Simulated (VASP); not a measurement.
# LiGa (I4_1/amd) in VASP: single point with PBEsol

Aim: the single point of LiGa with PBEsol.

Everything below comes from runs of VASP 6.6.1. Logs are shortened: lines on timing, memory, paths and dates and some standing lists are left out, and cuts for length are marked.

### 1 The cell of the first run

It takes space group I4_1/amd (No. 141, tetragonal). Conventional cell: a = 4.449 Å, b = 4.449 Å, c = 6.169 Å, α = 90.00°, β = 90.00°, γ = 90.00°. Within 3.6 Å of Li (site symmetry -4m2) lie 4 Li at 2.71 Å and 10 Ga at 2.71 to 3.15 Å. Within 3.6 Å of Ga (site symmetry -4m2) lie 10 Li at 2.71 to 3.15 Å and 4 Ga at 2.71 Å.

### 2 Single point, PBEsol (equal xx and yy strain of +2 %)

Contents of INCAR:

```
PREC = Accurate
ENCUT = 520
EDIFF = 1E-6
ISMEAR = -1
SIGMA = 0.05
LREAL = False
LASPH = True
NELM = 80
ALGO = Normal
ISIF = 2
LWAVE = False
LCHARG = False
GGA = PS
NBANDS = 24
```

Contents of KPOINTS:

```
regular mesh
0
Gamma
  12 12 12
```

Contents of POSCAR:

```
LiGa
1.0
    0.0000000000      3.1461900000      3.0845000000
    3.1461900000      0.0000000000      3.0845000000
    3.1461900000      3.1461900000      0.0000000000
Li Ga
2 2
Direct
    0.0000000000      0.0000000000      0.0000000000
    0.2500000000      0.2500000000      0.2500000000
    0.5000000000      0.5000000000      0.5000000000
    0.7500000000      0.7500000000      0.7500000000
```

Potentials or basis: VASP PAW PBE potentials, release 64 (Li_sv, Ga_d).

Command:

```console
> cat potpaw_PBE.64/Li_sv/POTCAR potpaw_PBE.64/Ga_d/POTCAR > POTCAR
> mpirun -np 1 vasp_std > vasp.out
```

OUTCAR:

```text
PREC = Accurate
   ENCUT = 520
   EDIFF = 1E-6
   ISMEAR = -1
   LREAL = False
   LASPH = True
   NELM = 80
   ISIF = 2
   GGA = PS

 ion  position               nearest neighbor table
   1  0.000  0.000  0.000-   4 2.71   4 2.71   4 2.71   4 2.71
   2  0.250  0.250  0.250-   3 2.71   3 2.71   3 2.71   3 2.71
   3  0.500  0.500  0.500-   2 2.71   2 2.71   2 2.71   2 2.71   4 2.71   4 2.71   4 2.71   4 2.71

   4  0.750  0.750  0.750-   3 2.71   3 2.71   3 2.71   1 2.71   3 2.71   1 2.71   1 2.71   1 2.71

  LATTYP: Found a body centered tetragonal cell.
 ALAT       =     4.4493845678
 C/A-ratio  =     1.3864838847

  Lattice vectors:

 A1 = (   0.0000000000,  -3.1461900000,  -3.0845000000)
 A2 = (   0.0000000000,   3.1461900000,  -3.0845000000)
 A3 = (   3.1461900000,   0.0000000000,   3.0845000000)

Analysis of symmetry for initial positions (statically):
=====================================================================
 Subroutine PRICEL returns:
 Original cell was already a primitive cell.

 Routine SETGRP: Setting up the symmetry group for a
 body centered tetragonal supercell.

 Subroutine GETGRP returns: Found 16 space group operations
 (whereof  8 operations were pure point group operations)
 out of a pool of 16 trial point group operations.

The static configuration has the point symmetry D_2d.
 The point group associated with its full space group is D_4h.

Analysis of symmetry for dynamics (positions and initial velocities):
=====================================================================
 Subroutine PRICEL returns:
 Original cell was already a primitive cell.

 Routine SETGRP: Setting up the symmetry group for a
 body centered tetragonal supercell.

 Subroutine GETGRP returns: Found 16 space group operations
 (whereof  8 operations were pure point group operations)
 out of a pool of 16 trial point group operations.

The dynamic configuration has the point symmetry D_2d.
 The point group associated with its full space group is D_4h.

 Subroutine INISYM returns: Found 16 space group operations
 (whereof  8 operations are pure point group operations),
 and found     1 'primitive' translations

----------------------------------------------------------------------------------------

                                     Primitive cell

  volume of cell :      61.0639

[... 84 lines left out ...]
   ISTART =      0    job   : 0-new  1-cont  2-samecut
   ICHARG =      2    charge: 1-file 2-atom 10-const
   ISPIN  =      1    spin polarized calculation?
   LNONCOLLINEAR =      F non collinear calculations
   LSORBIT =      F    spin-orbit coupling
   LASPH  =      T    aspherical Exc in radial PAW
   ENCUT  =  520.0 eV  38.22 Ry    6.18 a.u.   8.19  8.19  8.27*2*pi/ulx,y,z
   NELM   =     80;   NELMIN=  2; NELMDL= -5     # of ELM steps
   EDIFF  = 0.1E-05   stopping-criterion for ELM
   LREAL  =      F    real-space projection
   EDIFFG = 0.1E-04   stopping-criterion for IOM
   NSW    =      0    number of steps for IOM
   IBRION =     -1    ionic relax: 0-MD 1-quasi-New 2-CG
   NFREE  =      0    steps in history (QN), initial steepest desc. (CG)
   ISIF   =      2    stress and relaxation
   ISYM   =      2    0-nonsym 1-usesym 2-fastsym
   POTIM  = 0.5000    time-step for ionic-motion
   TEBEG  =    0.0;   TEEND  =   0.0 temperature during run
   PSTRESS=    0.0 pullay stress
   NELECT =      32.0000    total number of electrons
   NUPDOWN=      -1.0000    fix difference up-down
   EMIN   =  10.00;   EMAX   =-10.00  energy-range for DOS
   EFERMI =   0.00;   METHOD = LEGACY
   ISMEAR =    -1;   SIGMA  =   0.05  broadening in eV -4-tet -1-fermi 0-gaus
   EFERMI_NEDOS =   21; number of points for ismear=-14 and -15
   IALGO  =     38    algorithm
   IMIX   =      4    mixing-type and parameters
     AMIX     =   0.40;   BMIX     =  1.00
     AMIX_MAG =   1.60;   BMIX_MAG =  1.00
  volume/ion in A,a.u.               =      15.27       103.02
  Fermi-wavevector in a.u.,A,eV,Ry     =   1.319866  2.494186 23.701989  1.742047
  Thomas-Fermi vector in A             =   2.449734
   LORBIT       =      0    0 simple, 1 ext, 2 COOP (PROOUT), +10 PAW based schemes
   GGA     = PS    functional components
   LHFCALC =     F    Hartree Fock is set to
   AEXX    =    0.0000 exact exchange contribution
   IVDW    =     0    specifies the selected vdW correction
   LEPSILON=     F    determine dielectric tensor
   LRPA    =     F    only Hartree local field effects (RPA)
 non-spin polarized calculation
  energy-cutoff  :      520.00
  volume of cell :       61.06
 maximum number of plane-waves:      1657
 NGX is ok and might be reduce to    36
   NGX = 17   NGY = 17   NGZ = 17

 number of electron      32.0000004 magnetization

 Free energy of the ion-electron system (eV)
  ---------------------------------------------------
  ext. energy  EPLUGINS =         0.00000000
  ---------------------------------------------------
  free energy    TOTEN  =       -11.99268917 eV

  energy without entropy =      -11.98787098  energy(sigma->0) =      -11.99028007

 E-fermi :   5.0926     XC(G=0): -10.0759

 val. band max:        5.0801318076   @ k =   0.3333   0.0000   0.0000
 cond. band min:       5.0984926472   @ k =  -0.4167   0.3333   0.0000
 fundamental gap:      0.0183608396
 Fermi energy:         5.0926245103

 k-point     1 :       0.0000    0.0000    0.0000
  band No.  band energies     occupation
      1     -41.5549      2.00000
      2     -41.5063      2.00000
      3     -10.3841      2.00000
      4     -10.3761      2.00000
      5     -10.3761      2.00000
      6     -10.3598      2.00000
[... 637 lines left out ...]
     23      12.3159      0.00000
     24      15.0614      0.00000

 [... further k-points ...]
[... 5 lines left out ...]
  --------------------------------------------------------------------------------------
  -------------------------------------------------------------------------------------
  Total       -0.7967392     -0.7967392     -0.6512047      0.0000000      0.0000000      0.0000000
  in kB      -20.9046123    -20.9046123    -17.0861207      0.0000000      0.0000000      0.0000000
  external PRESSURE =     -19.6317817 kB  Pullay stress =       0.0000000 kB

 VOLUME and BASIS-vectors are now :
 -----------------------------------------------------------------------------
  energy-cutoff  :      520.00
  volume of cell :       61.06
      direct lattice vectors                 reciprocal lattice vectors
     0.000000000  3.146190000  3.084500000    -0.158922379  0.158922379  0.162100827
     3.146190000  0.000000000  3.084500000     0.158922379 -0.158922379  0.162100827
     3.146190000  3.146190000  0.000000000     0.158922379  0.158922379 -0.162100827

 POSITION                                       TOTAL-FORCE (eV/Angst)
 -----------------------------------------------------------------------------------
      0.00000      0.00000      0.00000         0.000000      0.000000      0.000000
      1.57309      1.57309      1.54225         0.000000      0.000000      0.000000
      3.14619      3.14619      3.08450         0.000000     -0.000000     -0.000000
      4.71928      4.71928      4.62675        -0.000000      0.000000     -0.000000
 -----------------------------------------------------------------------------------
    total drift:                                0.000000      0.000000      0.000000

  FREE ENERGIE OF THE ION-ELECTRON SYSTEM (eV)
  ---------------------------------------------------
  free  energy   TOTEN  =       -11.9926891699 eV

  energy  without entropy=      -11.9878709751  energy(sigma->0) =      -11.99028007
```

OSZICAR:

```text
N       E                     dE             d eps       ncg     rms          rms(c)
DAV:   1     0.184433005677E+03    0.18443E+03   -0.14680E+04  7912   0.213E+03
DAV:   2     0.960874532736E+01   -0.17482E+03   -0.16723E+03  8272   0.434E+02
DAV:   3    -0.107543684929E+02   -0.20363E+02   -0.20116E+02 12056   0.108E+02
DAV:   4    -0.121253523883E+02   -0.13710E+01   -0.13426E+01 12112   0.230E+01
DAV:   5    -0.121849785462E+02   -0.59626E-01   -0.59591E-01 10432   0.381E+00    0.239E+00
DAV:   6    -0.120255348085E+02    0.15944E+00   -0.33777E-01 10120   0.818E+00    0.116E+00
DAV:   7    -0.119968380062E+02    0.28697E-01   -0.42914E-02 10944   0.219E+00    0.357E-01
DAV:   8    -0.119926551665E+02    0.41828E-02   -0.88752E-03 13672   0.915E-01    0.686E-02
DAV:   9    -0.119926946509E+02   -0.39484E-04   -0.53276E-04  9440   0.141E-01    0.507E-02
DAV:  10    -0.119926876807E+02    0.69702E-05   -0.62019E-05 13496   0.497E-02    0.153E-02
DAV:  11    -0.119926886811E+02   -0.10003E-05   -0.75889E-06  9328   0.180E-02    0.363E-03
DAV:  12    -0.119926891699E+02   -0.48885E-06   -0.10411E-06  8392   0.610E-03
   1 F= -.11992689E+02 E0= -.11990280E+02  d E =-.481819E-02
```

stdout:

```text
POSCAR found type information on POSCAR LiGa
 POSCAR found :  2 types and       4 ions
 scaLAPACK will be used
 -----------------------------------------------------------------------------
|                                                                             |
|                                                                             |
|     You enforced a specific xc type in the INCAR file but a different       |
|     I HOPE YOU KNOW WHAT YOU ARE DOING!                                     |
|                                                                             |
 -----------------------------------------------------------------------------

 LDA part: xc-table for (Slater+PW92), standard interpolation
 POSCAR, INCAR and KPOINTS ok, starting setup
 FFT: planning ... GRIDC
 FFT: planning ... GRID_SOFT
 FFT: planning ... GRID
 WAVECAR not read
 entering main loop
```

It took 2.5 min on 1 thread of AMD EPYC 9R45 (Zen 5), shared host; peak memory 0.31 GiB.

Results:

```
Free energy            : -11.9927 eV
Band gap on the k mesh : zero (bands 16 and 17 overlap by 0.67 eV)
```

Levels at points of the mesh, in eV from the Fermi level:
| k point | band 12 | band 13 | band 14 | band 15 | band 16 | band 17 | band 18 | band 19 | band 20 | band 21 |
| --- | --- | --- | --- | --- | --- | --- | --- | --- | --- | --- |
| (0.00, 0.00, 0.00) | -15.20 | -10.28 | 0.36 | 0.50 | 0.50 | 0.51 | 0.98 | 1.08 | 1.08 | 4.05 |
| (0.50, 0.00, 0.00) | -15.19 | -8.64 | -6.19 | -1.03 | -0.89 | -0.17 | 0.88 | 1.04 | 4.87 | 7.44 |
| (0.50, 0.50, 0.00) | -15.18 | -7.07 | -7.07 | -3.23 | -3.23 | -0.12 | -0.12 | 7.27 | 7.27 | 7.68 |
| (0.50, 0.00, 0.50) | -15.18 | -7.15 | -7.15 | -3.12 | -3.12 | 0.04 | 0.04 | 7.24 | 7.24 | 7.92 |

Caveat: the cell differs from its parent crystal (equal xx and yy strain of +2 %); the cutoff is under 1.25 times the usual one of these potentials, so pressure, stress and relaxed cells hold a basis-set (Pulay) error; the PAW data sets were made with another functional, which shifts forces and pressure a little.
